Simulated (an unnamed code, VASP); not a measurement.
# BaTiO3: VASP beside the unnamed code, part 2 of 2

One calculation is typed for both programs; each brings its own data sets. How far apart do they land? Of the first pair: The structure shown is the start of the unnamed-code relaxation below; VASP solves that cell, so the two are compared at the walk's first step.

VASP 6.6.1 and the unnamed code.

So far. Step 4 (Comparison): The forces differ by 21 meV/Å r.m.s., which is 44.8 % of the r.m.s. force of 0.047 eV/Å (both taken over all components). Step 5 (unnamed code: relaxation, PBEsol): This is the run of step 2 again, met here at its other cell.

## Step 6: VASP: single point, PBEsol, cell relaxed in part, pair 2

Level of this step: PBEsol, no spin polarisation; plane waves and PAW (O, Ti_sv, Ba_sv) (VASP).

The same cell, functional and mesh now go to VASP, with its own data sets.

INCAR

```
SYSTEM = BaTiO3
PREC = Accurate
ENCUT = 600
EDIFF = 1E-06
NELM = 120
ISMEAR = 0
SIGMA = 0.01
LREAL = .FALSE.
ALGO = Normal
GGA = PS
NBANDS = 26
LASPH = .TRUE.
LORBIT = 11
LWAVE = .FALSE.
LCHARG = .FALSE.
ISIF = 2
GGA_COMPAT = .FALSE.
EFERMI = MIDGAP
KPAR = 2
```

POSCAR

```
BaTiO3
1.0
    3.9651944559      0.0000000000      0.0000000000
    0.0000000000      3.9651944559      0.0000000000
    0.0000000000      0.0000000000      4.1063511798
O Ti Ba
3 1 1
Direct
    0.5000000000      0.5000000000      0.0336946088
    0.5000000000      0.0000000000      0.5186495139
    0.0000000000      0.5000000000      0.5186495139
    0.5000000000      0.5000000000      0.4777851770
    0.0000000000      0.0000000000      0.9942211865
```

KPOINTS

```
Automatic mesh
0
Gamma
8 8 8
0 0 0
```

The projector-augmented-wave data sets are O, Ti_sv and Ba_sv (PBE family, release 64).

Launch:

```sh
$ mpirun -np 2 vasp_std
```

Numbers of over 12 decimals in the logs are rounded to 6 here.

The program printed:

```text
[banner, memory and clock lines left out]
running    2 mpi-ranks, on    1 nodes
[...]
[... a notice as in an earlier step ...]

 LDA part: xc-table for (Slater+PW92), standard interpolation
 POSCAR, INCAR and KPOINTS ok, starting setup
[...]
entering main loop
       N       E                     dE             d eps       ncg     rms          rms(c)
DAV:   1     0.474203288108E+03    0.47420E+03   -0.22798E+04  3900   0.185E+03
DAV:   2     0.331265636951E+01   -0.47089E+03   -0.45351E+03  4534   0.484E+02
DAV:   3    -0.494418237371E+02   -0.52754E+02   -0.51883E+02  5498   0.151E+02
DAV:   4    -0.519416666822E+02   -0.24998E+01   -0.24951E+01  5780   0.298E+01
[...]
DAV:  14    -0.420061938899E+02    0.55902E-05   -0.62419E-05  6104   0.783E-02    0.130E-02
DAV:  15    -0.420061923017E+02    0.15883E-05   -0.14846E-05  5062   0.359E-02    0.365E-03
DAV:  16    -0.420061922840E+02    0.17680E-07   -0.32237E-06  3408   0.197E-02
   1 F= -.42006192E+02 E0= -.42006192E+02  d E =0.000000E+00
```

Hardware: 2 MPI ranks of Intel Xeon 6975P-C (Granite Rapids), shared host.

From OUTCAR (step 6):

```text
  Total       -0.2532520     -0.2532520     -0.2460944      0.0000000     -0.0000000      0.0000000
  in kB       -6.2846120     -6.2846120     -6.1069898      0.0000000     -0.0000000      0.0000000
  external PRESSURE =      -6.2254046 kB  Pullay stress =       0.0000000 kB

 POSITION                                       TOTAL-FORCE (eV/Angst)
 -----------------------------------------------------------------------------------
      1.98260      1.98260      0.13836         0.000000     -0.000000     -0.058273
      1.98260      0.00000      2.12976         0.000000      0.000000     -0.023549
      0.00000      1.98260      2.12976         0.000000      0.000000     -0.023549
      1.98260      1.98260      1.96195         0.000000     -0.000000      0.062475
      0.00000      0.00000      4.08262         0.000000      0.000000      0.042896
 -----------------------------------------------------------------------------------
    total drift:                                0.000000     -0.000000      0.000377

  FREE ENERGIE OF THE ION-ELECTRON SYSTEM (eV)
  ---------------------------------------------------
  free  energy   TOTEN  =       -42.0061922840 eV

  energy  without entropy=      -42.0061922840  energy(sigma->0) =      -42.00619228

[... 1 part as in an earlier step ...]

[... 2 further parts left out ...]
[key lines of the parts left out:]
E-fermi :   4.6715
```

The run ends at a pressure of -0.62 GPa, with forces up to 0.062 eV/Å.

## Step 7: Side by side

What differs besides the data sets and the points named for the pairs above, as far as they apply: the cutoff is 420 eV in the unnamed code and 600 eV in VASP; the unnamed code's pressure holds a Pulay correction, VASP's none. Total energies have different zeros and are not compared.

Both answers:

| quantity | unnamed code | VASP | difference |
| --- | --- | --- | --- |
| pressure (GPa) | -2.26 | -0.62 | -1.63 |
| gap on the k mesh (eV) | 1.838 | 1.771 | +0.066 |

Forces (eV/Å; atoms numbered as in POSCAR):

| atom | unnamed code x, y, z | VASP x, y, z |
| --- | --- | --- |
| O1 | 0.000, 0.000, 0.000 | 0.000, 0.000, -0.058 |
| O2 | 0.000, 0.000, 0.000 | 0.000, 0.000, -0.024 |
| O3 | 0.000, 0.000, 0.000 | 0.000, 0.000, -0.024 |
| Ti4 | 0.000, 0.000, 0.000 | 0.000, 0.000, 0.062 |
| Ba5 | 0.000, 0.000, 0.000 | 0.000, 0.000, 0.043 |

The forces differ by 26 meV/Å r.m.s., where the r.m.s. force is 0.000 eV/Å in the unnamed code and 0.026 eV/Å in VASP: the atoms lie near their places of rest in the unnamed code, so a percentage would say little (all taken over all components). A gap on the mesh is an upper bound, since the band edges may lie between its points.

## Step 8: unnamed code: relaxation, PBEsol

This run makes the geometry at which the two programs are then compared. The cell compared in this pair holds 62.66 Å³, against 64.56 Å³ for the pair before.

The structure compared here is the end of the unnamed-code relaxation.

input.yaml

```yaml
crystal:
  lattice:
    - [3.9719793346, 0.0, 0.0]
    - [0.0, 3.9719793346, 0.0]
    - [0.0, 0.0, 3.9719715656]
  atoms:
    - { symbol: O, position: [0.5, 0.5, 0.008585446] }
    - { symbol: O, position: [0.5, 0.0, 0.5085917679] }
    - { symbol: O, position: [0.0, 0.5, 0.5085917679] }
    - { symbol: Ti, position: [0.5, 0.5, 0.5086229126] }
    - { symbol: Ba, position: [0.0, 0.0, 0.0086081056] }
kpoints:
  mp_grid: { grid: [8, 8, 8] }
hamiltonian:
  xc: pbesol
  pseudopotentials: { kind: paw, paw: { folder: soft_1 }, xc_functional: pbe }
scf:
  occupations: { method: fixed }
output:
  forces: true
  stress: true
  eigenvalues: true
relax:
  adjacent_minimum: "off"
  f_tol: 0.001
  max_steps: 60
  cell: { stress_tol: 0.01, fix: [volume] }
```

Launch:

```sh
$ dft run input.yaml --threads 4 --pin off --max-ram 16384MiB --backend cpu --events-out ev --progress --plain --runs-dir out
```

The program printed:

```text
[...]
Crystal: 5 atoms, lattice volume = 62.664 Å³
Basis set: ecut = 420 eV, 1237 PW (Γ), exchange–correlation on 54×54×54 points (8 copies of the dense FFT grid, shifted against one another)
Bands: 25, of which v1, the nominal top of the filled ones, is band 20 counted from 1 (19 counted from 0)
Symmetry: 8 space group operations
[...]
k-points: 75 of 512 (time reversal used)
[...]
--- Relaxed structure (22 steps of the walk, 20 accepted, 2 SCFs on fresh bases) ---
[...]
cell:  # Å, volume = 62.6643 Å³
    - [3.949309, 0.0, 0]
    - [0.0, 3.949309, 0.0]
    - [0, 0.0, 4.017702]
  atoms:
    - { symbol: O, position: [0.5, 0.5, -0.00789941] }
    - { symbol: O, position: [0.5, 0.0, 0.500778] }
    - { symbol: O, position: [0, 0.5, 0.500778] }
    - { symbol: Ti, position: [0.5, 0.5, 0.531737] }
    - { symbol: Ba, position: [0, 0.0, 0.017607] }
[key lines of the parts left out:]
SCF converged after 9 iterations
Free energy (F): -10027.636082 eV
Fermi energy:    10.533584 eV
P = ⅓ Tr σ = 1.3237 GPa (13.237 kbar)
```

Run time: 95 s. Hardware: 4 threads of Arm Neoverse V1, shared host; peak memory 0.5 GiB.

## Step 9: VASP: single point, PBEsol, cell relaxed in part, pair 3

The same cell, functional and mesh now go to VASP, with its own data sets.

INCAR is that of step 6.

POSCAR

```
BaTiO3
1.0
    3.9493094707      0.0000000000      0.0000000000
    0.0000000000      3.9493094707      0.0000000000
    0.0000000000      0.0000000000      4.0177023403
O Ti Ba
3 1 1
Direct
    0.5000000000      0.5000000000      0.9921005910
    0.5000000000      0.0000000000      0.5007778272
    0.0000000000      0.5000000000      0.5007778272
    0.5000000000      0.5000000000      0.5317366928
    0.0000000000      0.0000000000      0.0176070618
```

KPOINTS is that of step 6.

Launch:

```sh
$ mpirun -np 2 vasp_std
```

The program printed:

```text
[... set-up lines as in an earlier step ...]
 entering main loop
       N       E                     dE             d eps       ncg     rms          rms(c)
DAV:   1     0.476858405987E+03    0.47686E+03   -0.22942E+04  3900   0.186E+03
DAV:   2     0.248885209164E+01   -0.47437E+03   -0.45958E+03  4484   0.485E+02
DAV:   3    -0.495320427299E+02   -0.52021E+02   -0.51548E+02  5438   0.151E+02
DAV:   4    -0.519659044807E+02   -0.24339E+01   -0.24302E+01  5814   0.293E+01
[...]
DAV:  14    -0.419932448779E+02    0.34146E-03   -0.12631E-03  5488   0.279E-01    0.159E-02
DAV:  15    -0.419932472896E+02   -0.24116E-05   -0.56629E-05  4372   0.506E-02    0.420E-03
DAV:  16    -0.419932474108E+02   -0.12123E-06   -0.20818E-06  3818   0.102E-02
   1 F= -.41993247E+02 E0= -.41993247E+02  d E =0.000000E+00
```

From OUTCAR (step 9):

```text
  Total        1.2062717      1.2062717      1.2139710      0.0000000     -0.0000000      0.0000000
  in kB       30.8415110     30.8415110     31.0383630      0.0000000     -0.0000000      0.0000000
  external PRESSURE =      30.9071283 kB  Pullay stress =       0.0000000 kB

 POSITION                                       TOTAL-FORCE (eV/Angst)
 -----------------------------------------------------------------------------------
      1.97465      1.97465      3.98596         0.000000     -0.000000      0.039030
      1.97465      0.00000      2.01198        -0.000000     -0.000000      0.017557
      0.00000      1.97465      2.01198        -0.000000     -0.000000      0.017557
      1.97465      1.97465      2.13636        -0.000000      0.000000     -0.040794
      0.00000      0.00000      0.07074        -0.000000     -0.000000     -0.033351
 -----------------------------------------------------------------------------------
    total drift:                                0.000000     -0.000000     -0.000274

  FREE ENERGIE OF THE ION-ELECTRON SYSTEM (eV)
  ---------------------------------------------------
  free  energy   TOTEN  =       -41.9932474108 eV

  energy  without entropy=      -41.9932474108  energy(sigma->0) =      -41.99324741

[... 1 part as in an earlier step ...]

[... 2 further parts left out ...]
[key lines of the parts left out:]
E-fermi :   4.8430
```

The run ends at a pressure of 3.09 GPa, with forces up to 0.041 eV/Å.

## Step 10: Differences

Both answers:

| quantity | unnamed code | VASP | difference |
| --- | --- | --- | --- |
| pressure (GPa) | 1.32 | 3.09 | -1.77 |
| gap on the k mesh (eV) | 1.862 | 1.789 | +0.073 |

The largest component of a force difference here is 41 meV/Å. A gap on the mesh is an upper bound, since the band edges may lie between its points.

## Step 11: Summary of results

| Item | Value |
| --- | --- |
| r.m.s. force difference (single point, PBEsol, start cell, pair 1) | 21 meV/Å |
| r.m.s. force difference (single point, PBEsol, cell relaxed in part, pair 2) | 26 meV/Å |
| difference in pressure (single point, PBEsol, cell relaxed in part, pair 2) | -1.6 GPa |
| difference in gap on the k mesh (single point, PBEsol, cell relaxed in part, pair 2) | 0.066 eV |
| r.m.s. force difference (single point, PBEsol, cell relaxed in part, pair 3) | 18 meV/Å |
| difference in pressure (single point, PBEsol, cell relaxed in part, pair 3) | -1.8 GPa |
| difference in gap on the k mesh (single point, PBEsol, cell relaxed in part, pair 3) | 0.073 eV |

What this shows: The r.m.s. force difference is 26 meV/Å (single point, PBEsol, cell relaxed in part, pair 2), beyond the 12 meV/Å picked in this series as the mark of a large difference. What causes the difference of the single point, PBEsol, start cell, pair 1 pair stays open here. By the marks of this series, far apart in the single point, PBEsol, cell relaxed in part, pair 2 pair: the r.m.s. force difference, 26 meV/Å and the difference in pressure, -1.6 GPa. What causes the difference of the single point, PBEsol, cell relaxed in part, pair 2 pair stays open here. By the marks of this series, far apart in the single point, PBEsol, cell relaxed in part, pair 3 pair: the r.m.s. force difference, 18 meV/Å and the difference in pressure, -1.8 GPa. What causes the difference of the single point, PBEsol, cell relaxed in part, pair 3 pair stays open here. Such differences can come from data sets, numerical settings and the points named under the comparisons, not from the functional's error against experiment.

[Lines on the potential files, build, host, timing and source positions are cut from VASP's logs without a mark.]

[Logs are printed without paths, hosts, clocks, repeated set-up lines and the standing remarks that a program may print on its own settings, such as how far it seeks lower states.]

[Hosts, paths, dates, database ids (printed as entryN), source tags and the programs' standing remarks are cut or masked in the printed files.]

[VASP runs that did not converge can be left out without a line of their own.]
